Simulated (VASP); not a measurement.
# Hf7Pt8 (a cell with a defect) in VASP: notebook

The runs below take Hf7Pt8 (a cell with a defect) through single point, with PBE.

All numbers are computed with VASP 6.6.1; they aren't measurements. Logs are shortened: lines on timing, memory, paths and dates and some standing lists are left out, and cuts for length are marked.

## (1) The crystal as given

The cell holds a defect, 15 atoms: a = 6.447 Å, b = 6.447 Å, c = 6.447 Å, α = 90.00°, β = 90.00°, γ = 90.00°.

## (2) Single point, PBE

INCAR

```
SYSTEM = Hf7Pt8
ALGO     = Fast           ! electronic algorithm
EDIFF    = 1E-6           ! SCF threshold, eV
ENCUT    = 520            ! plane-wave cutoff, eV
GGA      = PE             ! functional
ISIF     = 2              ! what is computed and relaxed
ISMEAR   = 1              ! smearing method
LASPH    = .True.         ! aspherical terms in the spheres
LCHARG   = .False.        ! write CHGCAR
LREAL    = Auto         
LWAVE    = .False.        ! write WAVECAR
NBANDS   = 88             ! bands
NELM     = 100            ! most SCF steps
PREC     = Accurate       ! precision mode
SIGMA    = 0.15           ! smearing width, eV
```

KPOINTS

```
k-points
0
Gamma
  2 2 2
  0 0 0
```

POSCAR

```
Hf7Pt8
1.0
    6.4468980000      0.0000000000      0.0000000000
    0.0000000000      6.4468980000      0.0000000000
    0.0000000000      0.0000000000      6.4468980000
Hf Pt
7 8
Direct
    0.0002424422      0.0000325738      0.0061348884
    0.0000877942      0.0002944052      0.4969962298
    0.0001442554      0.5001433247      0.8513756538
    0.5001658162      0.0001738821      0.0328620059
    0.5001368100      0.0001423941      0.4583495815
    0.5000547550      0.5002297229      0.0061330271
    0.5002970421      0.5000620453      0.4969985565
    0.2207824600      0.2794643253      0.2502231306
    0.2777729693      0.2225577324      0.7464949810
    0.2208656008      0.7207869583      0.2505774095
    0.2777304682      0.7777675403      0.7464186652
    0.7794578106      0.2795223377      0.2500129520
    0.7225419109      0.2224641991      0.7466294643
    0.7795223377      0.7208635843      0.2502474834
    0.7225057694      0.7777137160      0.7464850537
```

Potentials or basis: VASP PAW PBE potentials, release 64 (Hf_pv, Pt).

Run with:

```bash
> cat potpaw_PBE.64/Hf_pv/POTCAR potpaw_PBE.64/Pt/POTCAR > POTCAR
> mpirun -np 1 vasp_std > vasp.out
```

OUTCAR:

```text
SYSTEM = Hf7Pt8
   EDIFF = 1E-6
   ENCUT = 520
   GGA = PE
   ISIF = 2
   ISMEAR = 1
   LASPH = .True.
   LREAL = Auto
   NELM = 100
   PREC = Accurate

 ion  position               nearest neighbor table
   1  0.000  0.000  0.006-  14 2.78   8 2.78  12 2.78  10 2.78  11 2.84  13 2.84   9 2.84  15 2.84
                             2 3.16   4 3.23   4 3.23   2 3.28   3 3.37   3 3.38
   2  0.000  0.000  0.497-   8 2.79  10 2.79  14 2.79  12 2.79  13 2.80   9 2.80  11 2.80  15 2.80
                             1 3.16   5 3.23   5 3.23   1 3.28
   3  0.000  0.500  0.851-  15 2.62   9 2.62  13 2.62  11 2.62  12 3.26   8 3.26  14 3.27  10 3.27
                             1 3.37   6 3.37   6 3.37   1 3.38
   4  0.500  0.000  0.033-  13 2.74   9 2.74  15 2.74  11 2.74   5 2.74  12 2.91   8 2.91  14 2.91
                            10 2.91   1 3.23   6 3.23   6 3.23   1 3.23   5 3.70
   5  0.500  0.000  0.458-   4 2.74  11 2.75   9 2.75  15 2.75  13 2.75  10 2.88  14 2.88   8 2.88
                            12 2.88   7 3.23   2 3.23   2 3.23   7 3.23   4 3.70
   6  0.500  0.500  0.006-  12 2.78   8 2.78  10 2.78  14 2.78  15 2.84  11 2.84   9 2.84  13 2.84
                             7 3.16   4 3.23   4 3.23   7 3.28   3 3.37   3 3.37
   7  0.500  0.500  0.497-  10 2.79  12 2.79  14 2.79   8 2.79  15 2.80  13 2.80   9 2.80  11 2.80
                             6 3.16   5 3.23   5 3.23   6 3.28
   8  0.221  0.279  0.250-   1 2.78   6 2.78   2 2.79   7 2.79  10 2.85  12 2.85   5 2.88   4 2.91
                             9 3.24   3 3.26   9 3.29
   9  0.278  0.223  0.746-   3 2.62   4 2.74   5 2.75   2 2.80   7 2.80   6 2.84   1 2.84  13 2.87
                            11 2.87   8 3.24   8 3.29
  10  0.221  0.721  0.251-   6 2.78   1 2.78   7 2.79   2 2.79   8 2.85  14 2.85   5 2.88   4 2.91
                            11 3.24   3 3.27  11 3.29
  11  0.278  0.778  0.746-   3 2.62   4 2.74   5 2.75   2 2.80   7 2.80   1 2.84   6 2.84  15 2.87
                             9 2.87  10 3.24  10 3.29
  12  0.779  0.280  0.250-   6 2.78   1 2.78   7 2.79   2 2.79   8 2.85  14 2.85   5 2.88   4 2.91
                            13 3.24   3 3.26  13 3.29
  13  0.723  0.222  0.747-   3 2.62   4 2.74   5 2.75   2 2.80   7 2.80   1 2.84   6 2.84  15 2.87
                             9 2.87  12 3.24  12 3.29
  14  0.780  0.721  0.250-   1 2.78   6 2.78   7 2.79   2 2.79  12 2.85  10 2.85   5 2.88   4 2.91
                            15 3.24   3 3.27  15 3.29
  15  0.723  0.778  0.746-   3 2.62   4 2.74   5 2.75   7 2.80   2 2.80   6 2.84   1 2.84  13 2.87
                            11 2.87  14 3.24  14 3.29

  LATTYP: Found a simple cubic cell.
 ALAT       =     6.4468980000

  Lattice vectors:

 A1 = (   6.4468980000,   0.0000000000,   0.0000000000)
 A2 = (   0.0000000000,   6.4468980000,   0.0000000000)
 A3 = (   0.0000000000,   0.0000000000,   6.4468980000)

Analysis of symmetry for initial positions (statically):
=====================================================================
 Subroutine PRICEL returns:
 Original cell was already a primitive cell.

 Routine SETGRP: Setting up the symmetry group for a
 simple cubic supercell.

 Subroutine GETGRP returns: Found  1 space group operations
 (whereof  1 operations were pure point group operations)
 out of a pool of 48 trial point group operations.

The static configuration has the point symmetry C_1 .

Analysis of symmetry for dynamics (positions and initial velocities):
=====================================================================
 Subroutine PRICEL returns:
 Original cell was already a primitive cell.

 Routine SETGRP: Setting up the symmetry group for a
 simple cubic supercell.

 Subroutine GETGRP returns: Found  1 space group operations
 (whereof  1 operations were pure point group operations)
 out of a pool of 48 trial point group operations.

The dynamic configuration has the point symmetry C_1 .

 Subroutine INISYM returns: Found  1 space group operations
 (whereof  1 operations are pure point group operations),
 and found     1 'primitive' translations

----------------------------------------------------------------------------------------

                                     Primitive cell

  volume of cell :     267.9492

  direct lattice vectors                    reciprocal lattice vectors
     6.446898000  0.000000000  0.000000000     0.155113358  0.000000000  0.000000000
     0.000000000  6.446898000  0.000000000     0.000000000  0.155113358  0.000000000
     0.000000000  0.000000000  6.446898000     0.000000000  0.000000000  0.155113358
[... 62 lines left out ...]

 Found      8 irreducible k-points:

 Following reciprocal coordinates:
            Coordinates               Weight
  0.000000  0.000000  0.000000      1.000000
  0.500000  0.000000  0.000000      1.000000
  0.000000  0.500000  0.000000      1.000000
  0.000000  0.000000  0.500000      1.000000
  0.500000  0.500000  0.000000      1.000000
  0.000000  0.500000  0.500000      1.000000
  0.500000  0.000000  0.500000      1.000000
  0.500000  0.500000  0.500000      1.000000
   k-points           NKPTS =      8   k-points in BZ     NKDIM =      8   number of bands    NBANDS=     88
   number of dos      NEDOS =    301   number of ions     NIONS =     15
   total plane-waves  NPLWV = 110592
   dimension x,y,z NGX =    48 NGY =   48 NGZ =   48
   dimension x,y,z NGXF=    96 NGYF=   96 NGZF=   96
   ions per type =               7   8
   NGX,Y,Z   is equivalent  to a cutoff of  12.38, 12.38, 12.38 a.u.
   NGXF,Y,Z  is equivalent  to a cutoff of  24.76, 24.76, 24.76 a.u.
 SYSTEM =  Hf7Pt8
   PREC   = accura    normal or accurate (medium, high low for compatibility)
   ISTART =      0    job   : 0-new  1-cont  2-samecut
   ICHARG =      2    charge: 1-file 2-atom 10-const
   ISPIN  =      1    spin polarized calculation?
   LNONCOLLINEAR =      F non collinear calculations
   LSORBIT =      F    spin-orbit coupling
   LASPH  =      T    aspherical Exc in radial PAW
   ENCUT  =  520.0 eV  38.22 Ry    6.18 a.u.  11.99 11.99 11.99*2*pi/ulx,y,z
   NELM   =    100;   NELMIN=  2; NELMDL= -5     # of ELM steps
   EDIFF  = 0.1E-05   stopping-criterion for ELM
   LREAL  =      T    real-space projection
   EDIFFG = 0.1E-04   stopping-criterion for IOM
   NSW    =      0    number of steps for IOM
   IBRION =     -1    ionic relax: 0-MD 1-quasi-New 2-CG
   NFREE  =      0    steps in history (QN), initial steepest desc. (CG)
   ISIF   =      2    stress and relaxation
   ISYM   =      2    0-nonsym 1-usesym 2-fastsym
   POTIM  = 0.5000    time-step for ionic-motion
   TEBEG  =    0.0;   TEEND  =   0.0 temperature during run
   PSTRESS=    0.0 pullay stress
   NELECT =     150.0000    total number of electrons
   NUPDOWN=      -1.0000    fix difference up-down
   EMIN   =  10.00;   EMAX   =-10.00  energy-range for DOS
   EFERMI =   0.00;   METHOD = LEGACY
   ISMEAR =     1;   SIGMA  =   0.15  broadening in eV -4-tet -1-fermi 0-gaus
   EFERMI_NEDOS =   21; number of points for ismear=-14 and -15
   IALGO  =     68    algorithm
   IMIX   =      4    mixing-type and parameters
     AMIX     =   0.40;   BMIX     =  1.00
     AMIX_MAG =   1.60;   BMIX_MAG =  1.00
  volume/ion in A,a.u.               =      17.86       120.55
  Fermi-wavevector in a.u.,A,eV,Ry     =   1.349236  2.549686 24.768544  1.820437
  Thomas-Fermi vector in A             =   2.476839
   LORBIT       =      0    0 simple, 1 ext, 2 COOP (PROOUT), +10 PAW based schemes
   GGA     = PE    functional components
   LHFCALC =     F    Hartree Fock is set to
   AEXX    =    0.0000 exact exchange contribution
   IVDW    =     0    specifies the selected vdW correction
   LEPSILON=     F    determine dielectric tensor
   LRPA    =     F    only Hartree local field effects (RPA)
 non-spin polarized calculation
 RMM-DIIS sequential band-by-band and
 Methfessel and Paxton  Order N= 1 SIGMA  =   0.15
  energy-cutoff  :      520.00
  volume of cell :      267.95
 maximum number of plane-waves:      7248
 NGX is ok and might be reduce to    48
   NGX = 23   NGY = 23   NGZ = 23

 number of electron     150.0000008 magnetization

 Free energy of the ion-electron system (eV)
  ---------------------------------------------------
  ext. energy  EPLUGINS =         0.00000000
  ---------------------------------------------------
  free energy    TOTEN  =      -132.08810097 eV

  energy without entropy =     -132.06582496  energy(sigma->0) =     -132.08067563

 E-fermi :   8.2904     XC(G=0): -12.3629

 val. band max:        8.2810104970   @ k =   0.0000   0.0000   0.0000
 cond. band min:       8.3447478340   @ k =   0.5000   0.5000   0.0000
 fundamental gap:      0.0637373370
 Fermi energy:         8.2903853594

 k-point     1 :       0.0000    0.0000    0.0000
  band No.  band energies     occupation
      1     -23.1407      2.00000
      2     -23.1106      2.00000
      3     -23.0830      2.00000
      4     -23.0830      2.00000
      5     -23.0395      2.00000
      6     -23.0305      2.00000
[... 709 lines left out ...]
     86      10.2800     -0.00000
     87      10.4339     -0.00000
 [bands above 87 left out]

------------------------ aborting loop because EDIFF is reached ----------------------------------------

  FORCE on cell =-STRESS in cart. coord.  units (eV):
  Direction    XX          YY          ZZ          XY          YZ          ZX
  --------------------------------------------------------------------------------------
  -------------------------------------------------------------------------------------
  Total       19.9753882     19.9763506     14.9260404      0.0015347     -0.0124321     -0.0112985
  in kB      119.4409955    119.4467496     89.2488845      0.0091766     -0.0743368     -0.0675581
  external PRESSURE =     109.3788765 kB  Pullay stress =       0.0000000 kB

 VOLUME and BASIS-vectors are now :
 -----------------------------------------------------------------------------
  energy-cutoff  :      520.00
  volume of cell :      267.95
      direct lattice vectors                 reciprocal lattice vectors
     6.446898000  0.000000000  0.000000000     0.155113358  0.000000000  0.000000000
     0.000000000  6.446898000  0.000000000     0.000000000  0.155113358  0.000000000
     0.000000000  0.000000000  6.446898000     0.000000000  0.000000000  0.155113358

 POSITION                                       TOTAL-FORCE (eV/Angst)
 -----------------------------------------------------------------------------------
      0.00156      0.00021      0.03955         0.000097      0.000798     -0.032515
      0.00057      0.00190      3.20408         0.000165     -0.000779     -0.042569
      0.00093      3.22437      5.48873        -0.000939     -0.000931      1.339708
      3.22452      0.00112      0.21186        -0.000834     -0.002272     -0.161557
      3.22433      0.00092      2.95493        -0.000897     -0.002050     -0.096348
      3.22380      3.22493      0.03954         0.000842      0.001201     -0.032531
      3.22536      3.22385      3.20410        -0.000196      0.001331     -0.042634
      1.42336      1.80168      1.61316         0.060631     -0.058965     -0.095842
      1.79077      1.43481      4.81258        -0.073084      0.073745     -0.137479
      1.42390      4.64684      1.61545         0.059603      0.059396     -0.094993
      1.79050      5.01419      4.81208        -0.075941     -0.075358     -0.136421
      5.02509      1.80205      1.61181        -0.058197     -0.059097     -0.096935
      4.65815      1.43420      4.81344         0.073466      0.075918     -0.137675
      5.02550      4.64733      1.61332        -0.059113      0.060027     -0.095421
      4.65792      5.01384      4.81251         0.074397     -0.072964     -0.136790
 -----------------------------------------------------------------------------------
    total drift:                               -0.001912     -0.001723      0.004599

  FREE ENERGIE OF THE ION-ELECTRON SYSTEM (eV)
  ---------------------------------------------------
  free  energy   TOTEN  =      -132.0881009699 eV

  energy  without entropy=     -132.0658249572  energy(sigma->0) =     -132.08067563
```

It took 5.6 min on 1 thread of Intel Xeon Platinum 8488C (Sapphire Rapids), shared host; peak memory 0.39 GiB.

Results:

```yaml
Free_energy: -132.0881 eV
Pressure: 10.9 GPa
Largest_force: 1.340 eV/Å
Band_gap_on_the_k_mesh: none (metal or under the smearing width)
```

Forces on the atoms (eV/Å):
```
Hf   0.000  0.001 -0.033
Hf   0.000 -0.001 -0.043
Hf  -0.001 -0.001  1.340
Hf  -0.001 -0.002 -0.162
Hf  -0.001 -0.002 -0.096
Hf   0.001  0.001 -0.033
Hf   0.000  0.001 -0.043
Pt   0.061 -0.059 -0.096
Pt  -0.073  0.074 -0.137
Pt   0.060  0.059 -0.095
Pt  -0.076 -0.075 -0.136
Pt  -0.058 -0.059 -0.097
Pt   0.073  0.076 -0.138
Pt  -0.059  0.060 -0.095
Pt   0.074 -0.073 -0.137
```

Caveat: the k mesh is coarse (spacing up to 0.49 Å⁻¹), so the values aren't converged.

## (3) Single point, PBE

INCAR

```
PREC = Accurate
ENCUT = 520
EDIFF = 1E-6
ISMEAR = 1
SIGMA = 0.15
LREAL = Auto
LASPH = T
NELM = 100
ALGO = Fast
ISIF = 2
LWAVE = F
LCHARG = F
GGA = PE
NBANDS = 88
```

KPOINTS

```
Automatic mesh
0
Gamma
  2 2 2
```

POSCAR

```
Hf7Pt8
1.0
    6.4468980000      0.0000000000      0.0000000000
    0.0000000000      6.4468980000      0.0000000000
    0.0000000000      0.0000000000      6.4468980000
Hf Pt
7 8
Direct
    0.0003094511      0.0001841196      0.0042240470
    0.0001830338      0.0003361306      0.4974752199
    0.0002306536      0.5002410462      0.9410882567
    0.5001968389      0.0002121951      0.0141869780
    0.5002148320      0.0002311189      0.4699194869
    0.5001715554      0.5003023159      0.0042242021
    0.5003401636      0.5001910997      0.4974752199
    0.2259424610      0.2743234033      0.2541101162
    0.2634721381      0.2372193573      0.7434339740
    0.2260743074      0.7258842935      0.2541662672
    0.2632557549      0.7634614353      0.7432265874
    0.7743170436      0.2745332717      0.2538551099
    0.7371227217      0.2369207641      0.7434452973
    0.7745051961      0.7261669100      0.2540981725
    0.7369983207      0.7632844509      0.7434468484
```

Potentials or basis: VASP PAW PBE potentials, release 64 (Hf_pv, Pt).

Run with:

```bash
> cat potpaw_PBE.64/Hf_pv/POTCAR potpaw_PBE.64/Pt/POTCAR > POTCAR
> mpirun -np 1 vasp_std > vasp.out
```

Wall time 4.6 min (1 thread of Intel Xeon Platinum 8488C (Sapphire Rapids), shared host); peak memory 0.39 GiB.

It converged, with:

| Item | Value |
| --- | --- |
| Free energy | -132.8770 eV |
| Pressure | 9.8 GPa |
| Largest force | 0.488 eV/Å |
| Band gap on the k mesh | none (metal or under the smearing width) |

Forces in eV/Å, atoms in the order of the input:
```
Hf  -0.001  0.000 -0.015
Hf   0.000  0.000 -0.049
Hf  -0.001  0.000  0.488
Hf   0.000  0.000 -0.171
Hf   0.000  0.000  0.067
Hf   0.000  0.000 -0.015
Hf   0.000  0.000 -0.049
Pt   0.050 -0.047 -0.025
Pt  -0.078  0.074 -0.039
Pt   0.049  0.050 -0.024
Pt  -0.077 -0.080 -0.038
Pt  -0.047 -0.048 -0.026
Pt   0.076  0.078 -0.039
Pt  -0.048  0.050 -0.025
Pt   0.076 -0.076 -0.040
```

Stress tensor (GPa, compression positive):
```
10.46  0.00 -0.01
 0.00 10.46 -0.01
-0.01 -0.01  8.63
```

Levels at points of the mesh, in eV from the Fermi level:
```csv
k point,band 71,band 72,band 73,band 74,band 75,band 76,band 77,band 78,band 79,band 80
"(0.00, 0.00, 0.00)",-1.22,-1.02,-1.01,-0.99,-0.99,-0.49,-0.29,0.25,0.25,0.30
"(0.50, 0.00, 0.00)",-1.18,-1.18,-1.16,-1.08,-0.83,-0.69,-0.52,-0.02,0.25,0.44
"(0.00, 0.50, 0.00)",-1.18,-1.18,-1.16,-1.08,-0.83,-0.69,-0.52,-0.02,0.25,0.44
"(0.00, 0.00, 0.50)",-1.36,-1.13,-1.02,-1.02,-0.88,-0.60,-0.60,-0.05,0.13,0.14
"(0.50, 0.50, 0.00)",-1.35,-1.35,-1.10,0.06,0.10,0.10,0.40,0.54,0.55,0.76
"(0.00, 0.50, 0.50)",-1.27,-1.22,-1.22,-0.09,0.14,0.27,0.47,0.55,0.60,0.74
"(0.50, 0.00, 0.50)",-1.27,-1.22,-1.22,-0.09,0.14,0.27,0.47,0.55,0.60,0.74
"(0.50, 0.50, 0.50)",0.54,0.60,0.60,0.67,0.77,0.84,0.84,0.97,1.39,1.47
```

Caveat: the k mesh is coarse (spacing up to 0.49 Å⁻¹), so the values aren't converged. Spin-orbit coupling is left out, which matters for the levels of Hf, Pt.
